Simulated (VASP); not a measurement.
# TaCuN2 (R-3m) in VASP: settings compared

The runs below take TaCuN2 through single point, with PBEsol, PBEsol+D4.

All numbers are computed with VASP 6.6.1; they aren't measurements. Logs are shortened: lines on timing, memory, paths and dates and some standing lists are left out, and cuts for length are marked.

### 1 The cell of the first run

It takes space group R-3m (No. 166, trigonal). The conventional cell has a = 3.139 Å, b = 3.139 Å, c = 17.386 Å, α = 90.00°, β = 90.00°, γ = 120.00°. Within 2.8 Å of Ta (site symmetry -3m) lie 6 N at 2.10 Å. Within 2.4 Å of Cu (site symmetry -3m) lie 2 N at 1.85 Å. Within 2.4 Å of N (site symmetry 3m) lie 1 Cu at 1.85 Å and 3 Ta at 2.10 Å.

### 2 Single point, PBEsol

INCAR

```
SYSTEM = TaCuN2
PREC     = Accurate       ! precision mode
ENCUT    = 600            ! plane-wave cutoff, eV
EDIFF    = 1E-6           ! SCF threshold, eV
ISMEAR   = 0              ! smearing method
SIGMA    = 0.01           ! smearing width, eV
LREAL    = .FALSE.        ! projectors in reciprocal space
LASPH    = .TRUE.         ! aspherical terms in the spheres
NELM     = 120            ! most SCF steps
ALGO     = Normal         ! electronic algorithm
ISIF     = 2              ! what is computed and relaxed
LWAVE    = .FALSE.        ! write WAVECAR
LCHARG   = .FALSE.        ! write CHGCAR
GGA      = PS             ! functional
NBANDS   = 24             ! bands
GGA_COMPAT= .FALSE.
```

KPOINTS

```
regular mesh
0
G
  3 3 3
  0 0 0
```

POSCAR

```
TaCuN2
1.0
    1.5697417283      0.9062908094      5.7952954659
   -1.5697417283      0.9062908094      5.7952954659
    0.0000000000     -1.8125816188      5.7952954659
Ta Cu N
1 1 2
Direct
    0.5000000000      0.5000000000      0.5000000000
    0.0000000000      0.0000000000      0.0000000000
    0.1061254960      0.1061254960      0.1061254960
    0.8938745040      0.8938745040      0.8938745040
```

Potentials or basis: VASP PAW PBE potentials, release 64 (Ta_pv, Cu, N).

Run with:

```
> cat potpaw_PBE.64/Ta_pv/POTCAR potpaw_PBE.64/Cu/POTCAR potpaw_PBE.64/N/POTCAR > POTCAR
> mpirun -np 1 vasp_std > vasp.out
```

OUTCAR:

```text
SYSTEM = TaCuN2
   PREC = Accurate
   ENCUT = 600
   EDIFF = 1E-6
   ISMEAR = 0
   LREAL = .FALSE.
   LASPH = .TRUE.
   NELM = 120
   ISIF = 2
   GGA = PS

 ion  position               nearest neighbor table
   1  0.500  0.500  0.500-   3 2.10   3 2.10   4 2.10   4 2.10   3 2.10   4 2.10
   2  0.000  0.000  0.000-   3 1.85   4 1.85
   3  0.106  0.106  0.106-   2 1.85   1 2.10   1 2.10   1 2.10
   4  0.894  0.894  0.894-   2 1.85   1 2.10   1 2.10   1 2.10

  LATTYP: Found a trigonal (rhomboedric) cell.
 ALAT       =     6.0721414395
 COS(alpha) =     0.8663396346

  Lattice vectors:

 A1 = (   1.5697417283,   0.9062908094,   5.7952954659)
 A2 = (  -1.5697417283,   0.9062908094,   5.7952954659)
 A3 = (   0.0000000000,  -1.8125816188,   5.7952954659)

Analysis of symmetry for initial positions (statically):
=====================================================================
 Subroutine PRICEL returns:
 Original cell was already a primitive cell.

 Routine SETGRP: Setting up the symmetry group for a
 trigonal (rhombohedral) supercell.

 Subroutine GETGRP returns: Found 12 space group operations
 (whereof 12 operations were pure point group operations)
 out of a pool of 12 trial point group operations.

The static configuration has the point symmetry D_3d.

Analysis of symmetry for dynamics (positions and initial velocities):
=====================================================================
 Subroutine PRICEL returns:
 Original cell was already a primitive cell.

 Routine SETGRP: Setting up the symmetry group for a
 trigonal (rhombohedral) supercell.

 Subroutine GETGRP returns: Found 12 space group operations
 (whereof 12 operations were pure point group operations)
 out of a pool of 12 trial point group operations.

The dynamic configuration has the point symmetry D_3d.

 Subroutine INISYM returns: Found 12 space group operations
 (whereof 12 operations are pure point group operations),
 and found     1 'primitive' translations

----------------------------------------------------------------------------------------

                                     Primitive cell

  volume of cell :      49.4678

  direct lattice vectors                    reciprocal lattice vectors
     1.569741728  0.906290809  5.795295466     0.318523736  0.183899765  0.057517919
    -1.569741728  0.906290809  5.795295466    -0.318523736  0.183899765  0.057517919
     0.000000000 -1.812581619  5.795295466     0.000000000 -0.367799530  0.057517919

  length of vectors
     6.072141440  6.072141440  6.072141440     0.372269801  0.372269801  0.372269801

  position of ions in fractional coordinates (direct lattice)
     0.500000000  0.500000000  0.500000000
     0.000000000  0.000000000  0.000000000
     0.106125496  0.106125496  0.106125496
     0.893874504  0.893874504  0.893874504

  ion indices of the primitive-cell ions
   primitive index   ion index
                 1           1
                 2           2
                 3           3
                 4           4

----------------------------------------------------------------------------------------

 KPOINTS: regular mesh

Automatic generation of k-mesh.
 Grid dimensions read from file:
 generate k-points for:    3    3    3

 Generating k-lattice:

  Cartesian coordinates                     Fractional coordinates (reciprocal lattice)
     0.106174579  0.061299922  0.019172640     0.333333333  0.000000000  0.000000000
    -0.106174579  0.061299922  0.019172640     0.000000000  0.333333333  0.000000000
     0.000000000 -0.122599843  0.019172640     0.000000000  0.000000000  0.333333333

  Length of vectors
     0.124089934  0.124089934  0.124089934

  Shift w.r.t. Gamma in fractional coordinates (k-lattice)
     0.000000000  0.000000000  0.000000000

 Subroutine IBZKPT returns following result:
 ===========================================

 Found      6 irreducible k-points:

 Following reciprocal coordinates:
            Coordinates               Weight
  0.000000  0.000000  0.000000      1.000000
  0.333333  0.000000  0.000000      6.000000
  0.333333  0.333333  0.000000      6.000000
 -0.333333  0.333333  0.000000      6.000000
  0.333333  0.333333  0.333333      2.000000
 -0.333333  0.333333  0.333333      6.000000
   k-points           NKPTS =      6   k-points in BZ     NKDIM =      6   number of bands    NBANDS=     24
   number of dos      NEDOS =    301   number of ions     NIONS =      4
   total plane-waves  NPLWV = 125000
   dimension x,y,z NGX =    50 NGY =   50 NGZ =   50
   dimension x,y,z NGXF=   100 NGYF=  100 NGZF=  100
   ions per type =               1   1   2
   NGX,Y,Z   is equivalent  to a cutoff of  13.69, 13.69, 13.69 a.u.
   NGXF,Y,Z  is equivalent  to a cutoff of  27.38, 27.38, 27.38 a.u.
 SYSTEM =  TaCuN2
   PREC   = accura    normal or accurate (medium, high low for compatibility)
   ISTART =      0    job   : 0-new  1-cont  2-samecut
   ICHARG =      2    charge: 1-file 2-atom 10-const
   ISPIN  =      1    spin polarized calculation?
   LNONCOLLINEAR =      F non collinear calculations
   LSORBIT =      F    spin-orbit coupling
   LASPH  =      T    aspherical Exc in radial PAW
   ENCUT  =  600.0 eV  44.10 Ry    6.64 a.u.  12.13 12.13 12.13*2*pi/ulx,y,z
   NELM   =    120;   NELMIN=  2; NELMDL= -5     # of ELM steps
   EDIFF  = 0.1E-05   stopping-criterion for ELM
   LREAL  =      F    real-space projection
   EDIFFG = 0.1E-04   stopping-criterion for IOM
   NSW    =      0    number of steps for IOM
   IBRION =     -1    ionic relax: 0-MD 1-quasi-New 2-CG
   NFREE  =      0    steps in history (QN), initial steepest desc. (CG)
   ISIF   =      2    stress and relaxation
   ISYM   =      2    0-nonsym 1-usesym 2-fastsym
   POTIM  = 0.5000    time-step for ionic-motion
   TEBEG  =    0.0;   TEEND  =   0.0 temperature during run
   PSTRESS=    0.0 pullay stress
   NELECT =      32.0000    total number of electrons
   NUPDOWN=      -1.0000    fix difference up-down
   EMIN   =  10.00;   EMAX   =-10.00  energy-range for DOS
   EFERMI =   0.00;   METHOD = LEGACY
   ISMEAR =     0;   SIGMA  =   0.01  broadening in eV -4-tet -1-fermi 0-gaus
   EFERMI_NEDOS =   21; number of points for ismear=-14 and -15
   IALGO  =     38    algorithm
   IMIX   =      4    mixing-type and parameters
     AMIX     =   0.40;   BMIX     =  1.00
     AMIX_MAG =   1.60;   BMIX_MAG =  1.00
  volume/ion in A,a.u.               =      12.37        83.46
  Fermi-wavevector in a.u.,A,eV,Ry     =   1.415850  2.675569 27.274669  2.004632
  Thomas-Fermi vector in A             =   2.537246
   LORBIT       =      0    0 simple, 1 ext, 2 COOP (PROOUT), +10 PAW based schemes
   GGA     = PS    functional components
   LHFCALC =     F    Hartree Fock is set to
   AEXX    =    0.0000 exact exchange contribution
   IVDW    =     0    specifies the selected vdW correction
   LEPSILON=     F    determine dielectric tensor
   LRPA    =     F    only Hartree local field effects (RPA)
 non-spin polarized calculation
 Gauss-broadening in eV      SIGMA  =   0.01
  energy-cutoff  :      600.00
  volume of cell :       49.47
 maximum number of plane-waves:      1657
 NGX is ok and might be reduce to    50
   NGX = 25   NGY = 25   NGZ = 25

 number of electron      32.0000006 magnetization

 Free energy of the ion-electron system (eV)
  ---------------------------------------------------
  ext. energy  EPLUGINS =         0.00000000
  ---------------------------------------------------
  free energy    TOTEN  =       -36.21865101 eV

  energy without entropy =      -36.21865101  energy(sigma->0) =      -36.21865101

 E-fermi :   5.0068     XC(G=0): -11.7546

 val. band max:        4.9021637679   @ k =   0.3333   0.3333   0.3333
 cond. band min:       5.5199446341   @ k =  -0.3333   0.3333   0.3333
 fundamental gap:      0.6177808662
 Fermi energy:         5.0068295009

 k-point     1 :       0.0000    0.0000    0.0000
  band No.  band energies     occupation
      1     -30.5399      2.00000
      2     -30.1576      2.00000
      3     -30.1576      2.00000
      4     -11.2085      2.00000
      5      -8.3811      2.00000
      6      -2.6687      2.00000
      7      -0.4338      2.00000
      8      -0.4338      2.00000
      9       1.5207      2.00000
     10       2.6050      2.00000
     11       3.0374      2.00000
     12       3.0374      2.00000
     13       3.2068      2.00000
     14       3.2068      2.00000
     15       4.1009      2.00000
     16       4.1009      2.00000
     17       6.1807      0.00000
     18       6.1807      0.00000
     19       6.5181      0.00000
     20       9.3035      0.00000
     21      12.4422      0.00000
     22      12.9879      0.00000
     23      12.9879      0.00000
     24      14.7039      0.00000

 k-point     2 :       0.3333    0.0000    0.0000
  band No.  band energies     occupation
      1     -30.6264      2.00000
      2     -30.4541      2.00000
      3     -30.2599      2.00000
      4      -9.7557      2.00000
      5      -8.9821      2.00000
      6      -1.4092      2.00000
      7      -0.6881      2.00000
      8       0.2146      2.00000
      9       0.4596      2.00000
     10       2.0036      2.00000
     11       2.1128      2.00000
     12       2.5635      2.00000
     13       3.4011      2.00000
     14       3.4241      2.00000
     15       3.9674      2.00000
     16       4.2175      2.00000
     17       6.1792      0.00000
     18       7.8153      0.00000
     19       8.2476      0.00000
     20       9.2869      0.00000
     21      11.8781      0.00000
     22      12.6224      0.00000
     23      12.9914      0.00000
     24      15.5157      0.00000

 k-point     3 :       0.3333    0.3333    0.0000
  band No.  band energies     occupation
      1     -30.6263      2.00000
      2     -30.4542      2.00000
      3     -30.2599      2.00000
      4      -9.8940      2.00000
      5      -8.7985      2.00000
      6      -1.8741      2.00000
      7      -0.0953      2.00000
      8       0.1724      2.00000
      9       0.2945      2.00000
     10       2.1807      2.00000
     11       2.5985      2.00000
     12       2.7942      2.00000
     13       3.1263      2.00000
     14       3.3783      2.00000
     15       3.4443      2.00000
     16       4.1258      2.00000
     17       5.9696      0.00000
     18       8.1334      0.00000
     19       8.4449      0.00000
     20       8.4967      0.00000
     21      12.8201      0.00000
     22      12.9558      0.00000
     23      13.0869      0.00000
     24      14.3520      0.00000

 k-point     4 :      -0.3333    0.3333    0.0000
  band No.  band energies     occupation
      1     -30.5842      2.00000
      2     -30.5841      2.00000
      3     -30.4125      2.00000
      4      -9.1815      2.00000
      5      -8.9259      2.00000
      6      -0.6311      2.00000
      7      -0.3842      2.00000
      8      -0.1765      2.00000
      9       0.0200      2.00000
     10       1.4114      2.00000
     11       1.8433      2.00000
     12       3.1096      2.00000
     13       3.1434      2.00000
     14       3.3743      2.00000
     15       4.1465      2.00000
     16       4.4137      2.00000
     17       6.3029      0.00000
     18       8.2029      0.00000
     19       8.3691      0.00000
     20       9.8267      0.00000
     21      10.1015      0.00000
     22      12.8465      0.00000
     23      13.0483      0.00000
     24      14.6364      0.00000

 k-point     5 :       0.3333    0.3333    0.3333
  band No.  band energies     occupation
      1     -30.5402      2.00000
      2     -30.1576      2.00000
      3     -30.1576      2.00000
      4     -11.0722      2.00000
      5      -8.7118      2.00000
      6      -1.7881      2.00000
      7      -0.3347      2.00000
      8      -0.3347      2.00000
      9       1.1123      2.00000
     10       1.5932      2.00000
     11       2.4974      2.00000
     12       2.4974      2.00000
     13       3.0467      2.00000
     14       3.0467      2.00000
     15       4.9022      2.00000
     16       4.9022      2.00000
     17       6.1375      0.00000
     18       6.1375      0.00000
     19       7.6849      0.00000
     20       9.3582      0.00000
     21      12.3595      0.00000
     22      12.6303      0.00000
     23      12.6303      0.00000
     24      13.2429      0.00000

 k-point     6 :      -0.3333    0.3333    0.3333
  band No.  band energies     occupation
      1     -30.6263      2.00000
      2     -30.4542      2.00000
      3     -30.2599      2.00000
      4      -9.7260      2.00000
      5      -9.0272      2.00000
      6      -1.5210      2.00000
      7      -0.4402      2.00000
      8       0.4908      2.00000
      9       0.5406      2.00000
     10       1.5614      2.00000
     11       2.0010      2.00000
     12       2.6105      2.00000
     13       3.3999      2.00000
     14       3.5559      2.00000
     15       4.1019      2.00000
     16       4.1498      2.00000
     17       5.5199      0.00000
     18       7.9517      0.00000
     19       8.1878      0.00000
     20       9.1254      0.00000
     21      12.4808      0.00000
     22      12.5390      0.00000
     23      13.8735      0.00000
     24      15.0707      0.00000

------------------------ aborting loop because EDIFF is reached ----------------------------------------

  FORCE on cell =-STRESS in cart. coord.  units (eV):
  Direction    XX          YY          ZZ          XY          YZ          ZX
  --------------------------------------------------------------------------------------
  -------------------------------------------------------------------------------------
  Total       -0.3059123     -0.3059123     -0.9751247     -0.0000000     -0.0000000      0.0000000
  in kB       -9.9079741     -9.9079741    -31.5826173     -0.0000000     -0.0000000      0.0000000
  external PRESSURE =     -17.1328552 kB  Pullay stress =       0.0000000 kB

 VOLUME and BASIS-vectors are now :
 -----------------------------------------------------------------------------
  energy-cutoff  :      600.00
  volume of cell :       49.47
      direct lattice vectors                 reciprocal lattice vectors
     1.569741728  0.906290809  5.795295466     0.318523736  0.183899765  0.057517919
    -1.569741728  0.906290809  5.795295466    -0.318523736  0.183899765  0.057517919
     0.000000000 -1.812581619  5.795295466     0.000000000 -0.367799530  0.057517919

 POSITION                                       TOTAL-FORCE (eV/Angst)
 -----------------------------------------------------------------------------------
      0.00000      0.00000      8.69294         0.000000      0.000000      0.000000
      0.00000      0.00000      0.00000        -0.000000      0.000000      0.000000
      0.00000      0.00000      1.84509         0.000000      0.000000      0.003356
      0.00000      0.00000     15.54080         0.000000     -0.000000     -0.003356
 -----------------------------------------------------------------------------------
    total drift:                                0.000000     -0.000000      0.000000

  FREE ENERGIE OF THE ION-ELECTRON SYSTEM (eV)
  ---------------------------------------------------
  free  energy   TOTEN  =       -36.2186510104 eV

  energy  without entropy=      -36.2186510104  energy(sigma->0) =      -36.21865101
```

Wall time 49 s (1 thread of Intel Xeon 8481C, shared host); peak memory 0.34 GiB.

Results:

| Quantity | Value |
| --- | --- |
| Free energy | -36.2187 eV |
| Pressure | -1.7 GPa |
| Largest force | 0.003 eV/Å |
| Band gap on the k mesh | 0.62 eV (least direct gap 1.24 eV) |

Forces in eV/Å, atoms in the order of the input:
```
Ta   0.000  0.000  0.000
Cu   0.000  0.000  0.000
N    0.000  0.000  0.003
N    0.000  0.000 -0.003
```

Caveat: the k points lie up to 0.78 Å⁻¹ apart; the PAW data sets were made with another functional, which shifts forces and pressure a little; spin-orbit coupling is left out, which moves the levels of the heavy elements.

(Continued in part 2 of 2.)
